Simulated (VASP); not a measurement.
# RhPb: cell size against the level of theory, part 2 of 3

How close do the usual functionals, with and without dispersion, come to the cell of RhPb? The start is a cell from a database of measured crystal structures.

VASP 6.6.1, plane waves and PAW; the level of theory is named at each step.

Still holding for the runs below: This run has no spin polarisation. Its electron count is odd, so without a moment it is a metal by construction. The k-mesh is coarse for a metal.

So far. Step 2 (Relaxation with LDA): It ends with forces that vanish by symmetry and a pressure of 0.06 GPa. The volume lies -2.4 % from that of the database's start, which holds the thermal and zero-point expansion of its experiment. The conventional cell has a = 5.618 and c = 4.416 Å.

### 3. Relaxation with PBEsol

This step: PBEsol; plane waves and PAW (Rh_pv, Pb_d) (VASP 6.6.1).

PBEsol restores the gradient expansion of exchange and is tuned for the cells of solids.

Input file INCAR:

```
SYSTEM = RhPb
PREC = Accurate
ENCUT = 520
EDIFF = 1E-06
NELM = 100
ISMEAR = -1
SIGMA = 0.05
LREAL = .FALSE.
ALGO = Normal
GGA = PS
NBANDS = 53
LASPH = .TRUE.
LORBIT = 11
LWAVE = .FALSE.
LCHARG = .FALSE.
KPAR = 4
IBRION = 2
NSW = 60
ISIF = 3
EDIFFG = -0.01
```

Input file POSCAR:

```
RhPb
1.0
    5.6780000000      0.0000000000      0.0000000000
   -2.8390000000      4.9172922427      0.0000000000
    0.0000000000      0.0000000000      4.4280000000
Rh Pb
3 3
Direct
    0.5000000000      0.0000000000      0.0000000000
    0.5000000000      0.5000000000      0.0000000000
    0.0000000000      0.5000000000      0.0000000000
    0.3333333333      0.6666666667      0.5000000000
    0.6666666667      0.3333333333      0.5000000000
    0.0000000000      0.0000000000      0.0000000000
```

Input file KPOINTS:

```
Automatic mesh
0
Gamma
5 5 5
0 0 0
```

The projector-augmented-wave data sets are Rh_pv and Pb_d (PBE family, release 64).

Command:

```
$ mpirun -np 4 vasp_std
```

The program printed:

```text
[banner, memory and clock lines left out]
running    4 mpi-ranks, on    1 nodes
 distrk:  each k-point on    1 cores,    4 groups
 distr:  one band on    1 cores,    1 groups

 POSCAR found type information on POSCAR RhPb
 POSCAR found :  2 types and       6 ions
 [... a notice as in an earlier step ...]

 LDA part: xc-table for (Slater+PW92), standard interpolation
 POSCAR, INCAR and KPOINTS ok, starting setup
 FFT: planning ... GRIDC
 FFT: planning ... GRID_SOFT
 FFT: planning ... GRID
 WAVECAR not read
 entering main loop
       N       E                     dE             d eps       ncg     rms          rms(c)
DAV:   1     0.125748758711E+04    0.12575E+04   -0.45943E+04  1630   0.208E+03
DAV:   2     0.996105500756E+02   -0.11579E+04   -0.11284E+04  1590   0.630E+02
DAV:   3    -0.308357086968E+02   -0.13045E+03   -0.12368E+03  1722   0.230E+02
DAV:   4    -0.379350866001E+02   -0.70994E+01   -0.69715E+01  2036   0.538E+01
DAV:   5    -0.381722643844E+02   -0.23718E+00   -0.23699E+00  2166   0.965E+00    0.124E+01
DAV:   6    -0.371283035526E+02    0.10440E+01   -0.13461E+00  1931   0.937E+00    0.590E+00
DAV:   7    -0.368466727419E+02    0.28163E+00   -0.82863E-01  2023   0.642E+00    0.120E+00
DAV:   8    -0.368411126519E+02    0.55601E-02   -0.12560E-01  1839   0.276E+00    0.485E-01
DAV:   9    -0.368375036549E+02    0.36090E-02   -0.19160E-02  1928   0.145E+00    0.109E-01
DAV:  10    -0.368375470628E+02   -0.43408E-04   -0.24323E-03  2088   0.582E-01    0.530E-02
DAV:  11    -0.368375756233E+02   -0.28560E-04   -0.27556E-04  2030   0.114E-01    0.125E-02
DAV:  12    -0.368375798477E+02   -0.42244E-05   -0.22098E-05  1832   0.584E-02    0.770E-03
DAV:  13    -0.368375795360E+02    0.31169E-06   -0.40870E-06  1412   0.130E-02
   1 F= -.36837580E+02 E0= -.36828440E+02  d E =-.368376E+02
 curvature:   0.00 expect dE= 0.000E+00 dE for cont linesearch  0.000E+00
 trial: gam= 0.00000 g(F)=  0.607E-48 g(S)=  0.781E-02 ort = 0.000E+00 (trialstep = 0.100E+01)
 search vector abs. value=  0.781E-02
 bond charge predicted
       N       E                     dE             d eps       ncg     rms          rms(c)
DAV:   1    -0.369302346046E+02   -0.92655E-01   -0.26935E+00  1705   0.116E+01    0.186E+00
DAV:   2    -0.368672014032E+02    0.63033E-01   -0.29414E-01  1772   0.455E+00    0.864E-01
DAV:   3    -0.368476153292E+02    0.19586E-01   -0.53122E-02  2022   0.182E+00    0.461E-01
DAV:   4    -0.368408133548E+02    0.68020E-02   -0.17052E-02  2074   0.960E-01    0.910E-02
DAV:   5    -0.368408481383E+02   -0.34783E-04   -0.20940E-03  1972   0.356E-01    0.421E-02
DAV:   6    -0.368408530035E+02   -0.48652E-05   -0.17182E-04  2039   0.932E-02    0.131E-02
DAV:   7    -0.368408551913E+02   -0.21878E-05   -0.13960E-05  1803   0.222E-02    0.508E-03
DAV:   8    -0.368408554578E+02   -0.26651E-06   -0.78494E-07   889   0.771E-03
   2 F= -.36840855E+02 E0= -.36832207E+02  d E =-.327592E-02
[...]
3 F= -.36840967E+02 E0= -.36832263E+02  d E =-.338769E-02
[...]
4 F= -.36840943E+02 E0= -.36832303E+02  d E =0.237933E-04
 trial-energy change:    0.000024  1 .order    0.000009   -0.001268    0.001286
 step:   0.4732(harm=  0.4818)  dis= 0.00000  next Energy=   -36.841275 (dE=-0.308E-03)
 bond charge predicted
       N       E                     dE             d eps       ncg     rms          rms(c)
DAV:   1    -0.368515918471E+02   -0.10648E-01   -0.21535E-01  1789   0.403E+00    0.699E-01
DAV:   2    -0.368443496091E+02    0.72422E-02   -0.58473E-02  1683   0.171E+00    0.333E-01
DAV:   3    -0.368415588102E+02    0.27908E-02   -0.82406E-03  1890   0.714E-01    0.105E-01
DAV:   4    -0.368412657086E+02    0.29310E-03   -0.13691E-03  1999   0.307E-01    0.269E-02
DAV:   5    -0.368412716065E+02   -0.58979E-05   -0.18802E-04  2035   0.127E-01    0.185E-02
DAV:   6    -0.368412689508E+02    0.26557E-05   -0.26487E-05  2009   0.399E-02    0.421E-03
DAV:   7    -0.368412694405E+02   -0.48971E-06   -0.22854E-06  1166   0.126E-02
   5 F= -.36841269E+02 E0= -.36832602E+02  d E =-.302218E-03
 curvature:  -0.28 expect dE=-0.439E-06 dE for cont linesearch -0.120E-06
 trial: gam=-0.02694 g(F)=  0.424E-48 g(S)=  0.154E-05 ort = 0.255E-04 (trialstep = 0.871E+00)
 search vector abs. value=  0.129E-05
 reached required accuracy - stopping structural energy minimisation
```

It took 82 s on 4 MPI ranks of Intel Xeon 6975P-C (Granite Rapids), shared host; peak memory 1.2 GiB; 5.4 min of CPU time.

OUTCAR, selected parts (step 3):

```text
The static configuration has the point symmetry D_6h.

 Found     15 irreducible k-points:

   NELECT =      87.0000    total number of electrons

 E-fermi :   9.0457

 k-point     1 :       0.0000    0.0000    0.0000
  band No.  band energies     occupation
    ...
     39       8.2119      2.00000
     40       8.2860      2.00000
     41       8.2860      2.00000
     42       8.3317      2.00000
     43       8.3317      2.00000
     44       9.1445      0.24352
     45       9.8481      0.00000
     46      11.2408      0.00000
     47      11.2408      0.00000
     48      12.1607      0.00000
    ...

 k-point     2 :       0.2000   -0.0000    0.0000
  band No.  band energies     occupation
    ...
     39       8.0603      2.00000
     40       8.2581      2.00000
     41       8.3127      2.00000
     42       8.5179      1.99995
     43       9.0936      0.55492
     44       9.8490      0.00000
     45       9.9079      0.00000
     46      11.4434      0.00000
     47      11.4732      0.00000
     48      12.2659      0.00000
    ...

  Total        0.0091883      0.0091883      0.0047551     -0.0000000     -0.0000000      0.0000000
  in kB        0.1193238      0.1193238      0.0617524     -0.0000000     -0.0000000      0.0000000
  external PRESSURE =       0.1001333 kB  Pullay stress =       0.0000000 kB

  energy-cutoff  :      520.00
  volume of cell :      123.37
      direct lattice vectors                 reciprocal lattice vectors
     5.656815747 -0.000000000  0.000000000     0.176777898  0.102062767  0.000000000
    -2.828407874  4.898946142 -0.000000000     0.000000000  0.204125535  0.000000000
    -0.000000000 -0.000000000  4.451886873     0.000000000  0.000000000  0.224623857

 POSITION                                       TOTAL-FORCE (eV/Angst)
 -----------------------------------------------------------------------------------
      2.82841     -0.00000      0.00000         0.000000      0.000000      0.000000
      1.41420      2.44947     -0.00000         0.000000      0.000000      0.000000
     -1.41420      2.44947     -0.00000         0.000000     -0.000000      0.000000
     -0.00000      3.26596      2.22594         0.000000      0.000000      0.000000
      2.82841      1.63298      2.22594        -0.000000     -0.000000      0.000000
      0.00000     -0.00000      0.00000         0.000000     -0.000000      0.000000
 -----------------------------------------------------------------------------------
    total drift:                                0.000000     -0.000000     -0.000000

  FREE ENERGIE OF THE ION-ELECTRON SYSTEM (eV)
  ---------------------------------------------------
  free  energy   TOTEN  =       -36.8412694405 eV

  energy  without entropy=      -36.8239355145  energy(sigma->0) =      -36.83260248

 total charge
# of ion       s       p       d       tot
------------------------------------------
    1        0.314   6.221   7.325  13.860
    2        0.314   6.221   7.325  13.860
    3        0.314   6.221   7.325  13.860
    4        1.237   0.996   9.864  12.097
    5        1.237   0.996   9.864  12.097
    6        1.267   0.861   9.851  11.979
--------------------------------------------------
tot          4.682  21.517  51.553  77.752

[... 8 parts as in an earlier step ...]

[... 5 further parts left out ...]
```

The PAW data sets were made with PBE, which is usual practice but a small mismatch for other functionals.

Relaxation path:

```tsv
step	energy less that of the first step (eV)	largest force (eV/Å)	pressure (GPa)	volume (Å³)
1	0.0000	0.0000	-0.26	123.63
2	-0.0033	0.0000	0.38	123.02
3	-0.0034	0.0000	0.29	123.11
4	-0.0034	0.0000	-0.27	123.64
5	-0.0037	0.0000	0.01	123.37
```

```tsv
conventional cell, symmetrised	before	after	change
a (Å)	5.678	5.657	-0.4 %
b (Å)	5.678	5.657	-0.4 %
c (Å)	4.428	4.452	+0.5 %
volume (Å³/atom)	20.61	20.56	-0.2 %
```

Final coordinates:

```
Rh Pb
1.0
     5.65682    0.00000    0.00000
    -2.82841    4.89895    0.00000
     0.00000    0.00000    4.45189
Rh Pb
3 3
Direct
  0.50000 0.00000 0.00000
  0.50000 0.50000 0.00000
  0.00000 0.50000 0.00000
  0.33333 0.66667 0.50000
  0.66667 0.33333 0.50000
  0.00000 0.00000 0.00000
```

This step gave:

- free energy (TOTEN): -36.84 eV
- energy at zero smearing: -36.83 eV
- Fermi energy: 9.046 eV
- pressure: 0.01001 GPa
- SCF cycles over all ionic steps: 41

It ends at 20.56 Å³/atom, -0.2 % from the start, with 0.01 GPa left. The conventional cell has a = 5.657 and c = 4.452 Å.

### 4. Relaxation with r2SCAN

This step: r2SCAN; plane waves and PAW (Rh_pv, Pb_d) (VASP 6.6.1).

r2SCAN adds the kinetic-energy density, costs more than a GGA and is run with LASPH.

INCAR, as its differences from that of step 3:

```diff
@@ -9,5 +9,5 @@
 ALGO = Normal
-GGA = PS
+METAGGA = R2SCAN
+LASPH = .TRUE.
 NBANDS = 53
-LASPH = .TRUE.
 LORBIT = 11
```

POSCAR is that of step 3.

KPOINTS is that of step 3.

Command:

```
$ mpirun -np 4 vasp_std
```

The program printed:

```text
[banner, memory and clock lines left out]
running    4 mpi-ranks, on    1 nodes
[...]
[... a notice as in an earlier step ...]

 LDA part: xc-table for (None), standard interpolation
 POSCAR, INCAR and KPOINTS ok, starting setup
[...]
entering main loop
       N       E                     dE             d eps       ncg     rms          rms(c)
DAV:   1     0.107197446364E+04    0.10720E+04   -0.47015E+04  1630   0.213E+03
DAV:   2    -0.124505611330E+03   -0.11965E+04   -0.11655E+04  1606   0.645E+02
DAV:   3    -0.259048222666E+03   -0.13454E+03   -0.12788E+03  1714   0.238E+02
DAV:   4    -0.266403670634E+03   -0.73554E+01   -0.72226E+01  2020   0.555E+01
[...]
DAV:  13    -0.242069809686E+03   -0.12119E-05   -0.30478E-05  1766   0.356E-02    0.544E-03
DAV:  14    -0.242069807687E+03    0.19989E-05   -0.16221E-06  1121   0.114E-02    0.201E-03
DAV:  15    -0.242069806934E+03    0.75331E-06   -0.69022E-07   905   0.645E-03
   1 F= -.24206981E+03 E0= -.24206192E+03  d E =-.242070E+03
[... from here on, the cycles between the ionic steps are left out ...]
   2 F= -.24205174E+03 E0= -.24204333E+03  d E =0.180666E-01
   3 F= -.24209129E+03 E0= -.24208325E+03  d E =-.214844E-01
   4 F= -.24209129E+03 E0= -.24208326E+03  d E =-.214817E-01
   5 F= -.24209172E+03 E0= -.24208374E+03  d E =-.430663E-03
   6 F= -.24209173E+03 E0= -.24208375E+03  d E =-.437674E-03
   7 F= -.24209173E+03 E0= -.24208375E+03  d E =-.437706E-03
[...]
reached required accuracy - stopping structural energy minimisation
```

Elapsed: 5.7 min, on 4 MPI ranks; peak memory 1.3 GiB; 23 min of CPU time.

Parts of OUTCAR (step 4):

```text
  Total        0.0358132      0.0358132      0.0373243      0.0000000     -0.0000000      0.0000000
  in kB        0.4549620      0.4549620      0.4741583      0.0000000     -0.0000000      0.0000000
  external PRESSURE =       0.4613608 kB  Pullay stress =       0.0000000 kB

 POSITION                                       TOTAL-FORCE (eV/Angst)
 -----------------------------------------------------------------------------------
      2.85239     -0.00000      0.00000        -0.000000      0.000000      0.000000
      1.42619      2.47024     -0.00000        -0.000000      0.000000      0.000000
     -1.42619      2.47024     -0.00000        -0.000000     -0.000000      0.000000
     -0.00000      3.29365      2.23739        -0.000000     -0.000000     -0.000000
      2.85239      1.64683      2.23739         0.000000      0.000000      0.000000
     -2.85239      4.94048     -0.00000        -0.000000     -0.000000      0.000000
 -----------------------------------------------------------------------------------
    total drift:                                0.000000      0.000000     -0.000000

  FREE ENERGIE OF THE ION-ELECTRON SYSTEM (eV)
  ---------------------------------------------------
  free  energy   TOTEN  =      -242.0917263111 eV

  energy  without entropy=     -242.0757804735  energy(sigma->0) =     -242.08375339

[... 2 parts as in an earlier step ...]

[... 2 further parts left out ...]
[key lines of the parts left out:]
E-fermi :   8.8288
```

The steps of the relaxation:

```tsv
step	energy less that of the first step (eV)	largest force (eV/Å)	pressure (GPa)	volume (Å³)
1	0.0000	0.0000	2.67	123.63
2	0.0181	0.0000	-3.34	129.88
3	-0.0215	0.0000	-0.05	126.22
4	-0.0215	0.0000	0.00	126.17
5	-0.0219	0.0000	0.03	126.13
6	-0.0219	0.0000	0.07	126.12
7	-0.0219	0.0000	0.05	126.12
```

```tsv
conventional cell, symmetrised	before	after	change
a (Å)	5.678	5.705	+0.5 %
b (Å)	5.678	5.705	+0.5 %
c (Å)	4.428	4.475	+1.1 %
volume (Å³/atom)	20.61	21.02	+2.0 %
```

Final coordinates:

```cif
data_structure
_symmetry_space_group_name_H-M 'P 1'
_symmetry_Int_Tables_number 1
_cell_length_a 5.7048
_cell_length_b 5.7048
_cell_length_c 4.4748
_cell_angle_alpha 90.000
_cell_angle_beta 90.000
_cell_angle_gamma 120.000
_cell_volume 126.12
loop_
_atom_site_label
_atom_site_type_symbol
_atom_site_fract_x
_atom_site_fract_y
_atom_site_fract_z
_atom_site_occupancy
Rh1 Rh 0.50000 0.00000 0.00000 1
Rh2 Rh 0.50000 0.50000 0.00000 1
Rh3 Rh 0.00000 0.50000 0.00000 1
Pb4 Pb 0.33333 0.66667 0.50000 1
Pb5 Pb 0.66667 0.33333 0.50000 1
Pb6 Pb 0.00000 0.00000 0.00000 1
```

It ends at 21.02 Å³/atom, +2.0 % from the start, with 0.05 GPa left. The conventional cell has a = 5.705 and c = 4.475 Å.

### 5. Relaxation with r2SCAN + rVV10

This step: r2SCAN with rVV10; plane waves and PAW (Rh_pv, Pb_d) (VASP 6.6.1).

LUSE_VDW switches on a nonlocal correlation term for dispersion.

INCAR, as its differences from that of step 4:

```diff
@@ -10,2 +10,6 @@
 METAGGA = R2SCAN
+LUSE_VDW = .TRUE.
+IVDW_NL = 2
+BPARAM = 11.95
+CPARAM = 0.0093
 LASPH = .TRUE.
```

POSCAR is that of step 4.

KPOINTS is that of step 4.

Command:

```
$ mpirun -np 4 vasp_std
```

The program printed:

```text
[banner, memory and clock lines left out]
running    4 mpi-ranks, on    1 nodes
[...]
|                                                                             |
|               ----> ADVICE to this user running VASP <----                  |
|                                                                             |
|     You have switched on vdW-DFT.                                           |
|     This routine was written and supplied by Jiri Klimes. We recommend      |
|     that you carefully read and cite the following publications:            |
|       J. Klimes, D.R. Bowler, A. Michelides                                 |
|          J. Phys.: Cond Matt. 22 022201 (2010)                              |
|       J. Klimes, D.R. Bowler, A. Michelides                                 |
|          Phys. Rev. B. 83, 195131 (2011)                                    |
|     and references therein.                                                 |
|                                                                             |

[...]
Total rVV10 correction in eV:      2.0492008    93.6089937
Total rVV10 correction in eV:      2.0492008    93.6089937
Total rVV10 correction in eV:      2.0492008    93.6089937
Total rVV10 correction in eV:      2.0492008    93.6089937
DAV:  15    -0.240018900351E+03    0.83232E-06   -0.68983E-07   905   0.652E-03
Total rVV10 correction in eV:      2.0492058    93.6089937
Total rVV10 correction in eV:      2.0492058    93.6089937
Total rVV10 correction in eV:      2.0492058    93.6089937
Total rVV10 correction in eV:      2.0492058    93.6089937
Total rVV10 correction in eV:      2.0492017    93.6089937
Total rVV10 correction in eV:      2.0492017    93.6089937
Total rVV10 correction in eV:      2.0492017    93.6089937
Total rVV10 correction in eV:      2.0492017    93.6089937
   1 F= -.24001890E+03 E0= -.24001082E+03  d E =-.240019E+03
[...]
2 F= -.24001537E+03 E0= -.24000727E+03  d E =0.353200E-02
[...]
3 F= -.24002396E+03 E0= -.24001592E+03  d E =-.506289E-02
[...]
4 F= -.24002442E+03 E0= -.24001647E+03  d E =-.458139E-03
 trial-energy change:   -0.000458  1 .order   -0.000457   -0.000894   -0.000020
 step:   0.9065(harm=  0.9065)  dis= 0.00000  next Energy=  -240.024421 (dE=-0.457E-03)
 reached required accuracy - stopping structural energy minimisation
```

Wall time 8.1 min (4 MPI ranks); peak memory 2.1 GiB.

From OUTCAR (step 5):

```text
  Total       -0.0010397     -0.0010397      0.0096448      0.0000000     -0.0000000      0.0000000
  in kB       -0.0133539     -0.0133539      0.1238833      0.0000000     -0.0000000      0.0000000
  external PRESSURE =       0.0323918 kB  Pullay stress =       0.0000000 kB

 POSITION                                       TOTAL-FORCE (eV/Angst)
 -----------------------------------------------------------------------------------
      2.84200      0.00000      4.45812         0.000000      0.000000      0.000000
      1.42100      2.46125      4.45812         0.000000      0.000000      0.000000
      4.26300      2.46125      4.45812         0.000000     -0.000000      0.000000
     -0.00000      3.28166      2.22906         0.000000      0.000000      0.000000
      2.84200      1.64083      2.22906        -0.000000     -0.000000      0.000000
      5.68400     -0.00000      4.45812         0.000000      0.000000      0.000000
 -----------------------------------------------------------------------------------
    total drift:                                0.000000     -0.000000     -0.000000

  FREE ENERGIE OF THE ION-ELECTRON SYSTEM (eV)
  ---------------------------------------------------
  free  energy   TOTEN  =      -240.0244213799 eV

  energy  without entropy=     -240.0085176311  energy(sigma->0) =     -240.01646951

[... 2 parts as in an earlier step ...]

[... 2 further parts left out ...]
[key lines of the parts left out:]
E-fermi :   8.9490
```

Step by step:

```tsv
step	energy less that of the first step (eV)	largest force (eV/Å)	pressure (GPa)	volume (Å³)
1	0.0000	0.0000	1.21	123.63
2	0.0035	0.0000	-1.68	126.43
3	-0.0051	0.0000	-0.09	124.83
4	-0.0055	0.0000	0.00	124.74
```

```tsv
conventional cell, symmetrised	before	after	change
a (Å)	5.678	5.684	+0.1 %
b (Å)	5.678	5.684	+0.1 %
c (Å)	4.428	4.458	+0.7 %
volume (Å³/atom)	20.61	20.79	+0.9 %
```

The relaxed structure:

```xyz
6
Lattice="5.6840 0.0000 0.0000 -2.8420 4.9225 0.0000 0.0000 0.0000 4.4581" Properties=species:S:1:pos:R:3 pbc="T T T"
Rh    2.8420    0.0000    0.0000
Rh    1.4210    2.4612    0.0000
Rh   -1.4210    2.4612    0.0000
Pb    0.0000    3.2817    2.2291
Pb    2.8420    1.6408    2.2291
Pb    0.0000    0.0000    0.0000
```

It ends at 20.79 Å³/atom, +0.9 % from the start, with 0.00 GPa left. The conventional cell has a = 5.684 and c = 4.458 Å. Against plain r2SCAN, the dispersion term moves a by -0.4 % and c by -0.4 %.

(Part 2 of 3 ends here.)

[Lines on the potential files, build, host, timing and source positions are cut from VASP's logs without a mark.]

[Logs are printed without paths, hosts, clocks, repeated set-up lines and the standing remarks that a program may print on its own settings, such as how far it seeks lower states.]

[Hosts, paths, dates, database ids (printed as entryN), source tags and the programs' standing remarks are cut or masked in the printed files.]

[A measured line is paired with the nearest computed mode of its activity, which favours agreement.]

[In band tables of VASP the shares of atoms and orbitals are scaled to a sum of 1 inside the atoms' spheres.]
